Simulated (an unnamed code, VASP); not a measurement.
## CrCuSe2 in VASP and in the unnamed code

Contents of POSCAR:

```
CrCuSe2
1.0
    1.8380000000      1.0611697948      6.4566666667
   -1.8380000000      1.0611697948      6.4566666667
    0.0000000000     -2.1223395895      6.4566666667
Cr Cu Se
1 1 2
Direct
    0.0000000000      0.0000000000      0.0000000000
    0.1440000000      0.1440000000      0.1440000000
    0.2610000000      0.2610000000      0.2610000000
    0.7390000000      0.7390000000      0.7390000000
```

Contents of INCAR.step1:

```
SYSTEM = CrCuSe2
PREC = Accurate
ENCUT = 520
ISMEAR = 0
SIGMA = 0.1
LREAL = .False.
LASPH = .True.
NELM = 150
ISPIN = 2
MAGMOM = 3 1 0 0
LMAXMIX = 4
NBANDS = 30
GGA = PE
ALGO = Normal
EDIFF = 1E-4
LWAVE = .True.
LCHARG = .False.
```

The input INCAR.step2:

```
SYSTEM = CrCuSe2
PREC = Accurate
ENCUT = 520
EDIFF = 1E-6
ISMEAR = 0
SIGMA = 0.1
LREAL = .False.
LASPH = .True.
NELM = 150
ALGO = Normal
ISIF = 2
LWAVE = .False.
LCHARG = .False.
ISPIN = 2
MAGMOM = 3 1 0 0
LORBIT = 11
LMAXMIX = 4
METAGGA = R2SCAN
LMIXTAU = .True.
NBANDS = 30
ISTART = 1
```

KPOINTS

```
Automatic mesh
0
Gamma
  6 6 6
  0 0 0
```

Input for the unnamed code:

```yaml
crystal:
  lattice:
    - [1.838, 1.0611697948, 6.4566666667]
    - [-1.838, 1.0611697948, 6.4566666667]
    - [0.0, -2.1223395895, 6.4566666667]
  atoms:
    - { symbol: Cr, position: [0.0, 0.0, 0.0], spin: 3.0 }
    - { symbol: Cu, position: [0.144, 0.144, 0.144], spin: 1.0 }
    - { symbol: Se, position: [0.261, 0.261, 0.261] }
    - { symbol: Se, position: [0.739, 0.739, 0.739] }
basis:
  ecutwfc: 500
kpoints:
  mp_grid: { grid: [6, 6, 6] }
hamiltonian:
  xc: r2scan
scf:
  occupations: { method: gaussian, width: 0.1 }
  lower_state_search: "off"
output:
  forces: true
  stress: true
  eigenvalues: true
  populations: true
magnetization:
  spin_polarized: true
```

Alike in both runs: task single point; functional r2SCAN; k mesh 6 × 6 × 6; occupations gaussian, width 0.1 eV; collinear spin.

|  | VASP | unnamed code |
| --- | --- | --- |
| version | VASP 6.6.1 | unnamed code |
| potentials or method | VASP PAW PBE potentials, release 64 (Cr_pv, Cu, Se), cutoff 520 eV | scalar-relativistic, plane waves, PAW |
| valence electrons in the cell | 35 | 65 |

VASP gave:

| Item | Value |
| --- | --- |
| gap on the k mesh at the Fermi level (eV) | 0.37 |
| least direct gap on the mesh (eV) | 0.96 |
| pressure (GPa) | 1.1 |
| traceless stress, the component that is largest in VASP (GPa) | -0.26 |
| rms of the force components (eV/Å) | 0.416 |
| net moment per atom (μB) | 0.75 |
| size of the moment on the site where the two differ most (μB) | 3.09 |

Which values does the unnamed code return?

gap on the k mesh at the Fermi level (eV): 0.39; least direct gap on the mesh (eV): 0.99; pressure (GPa): 1.0; traceless stress, the component that is largest in VASP (GPa): -0.25; rms of the force components (eV/Å): 0.415; net moment per atom (μB): 0.75; size of the moment on the site where the two differ most (μB): 2.93.

VASP's potentials were made for PBE, not for r2SCAN. Site moments also hang on the region over which each program counts them. Atom by atom the forces differ by 0.003 eV/Å (rms over components). VASP's potentials hold 35 valence electrons a cell and the unnamed code's 65, so a difference there can come from the potentials and not from the codes. The unnamed code's warnings: stability check not made.

How long it took:

- unnamed code: 82 s of wall time on 1 thread of an Arm Neoverse V2, started by `dft run input.yaml --threads 1 --pin off --max-ram 2560MiB --backend cpu --events-out ev --progress --plain --runs-dir out`.

Each run was timed once on a host shared with other jobs, which can slow it. A time includes anything else that the run computed. The unnamed code was a development build. These times show the scale of the cost.
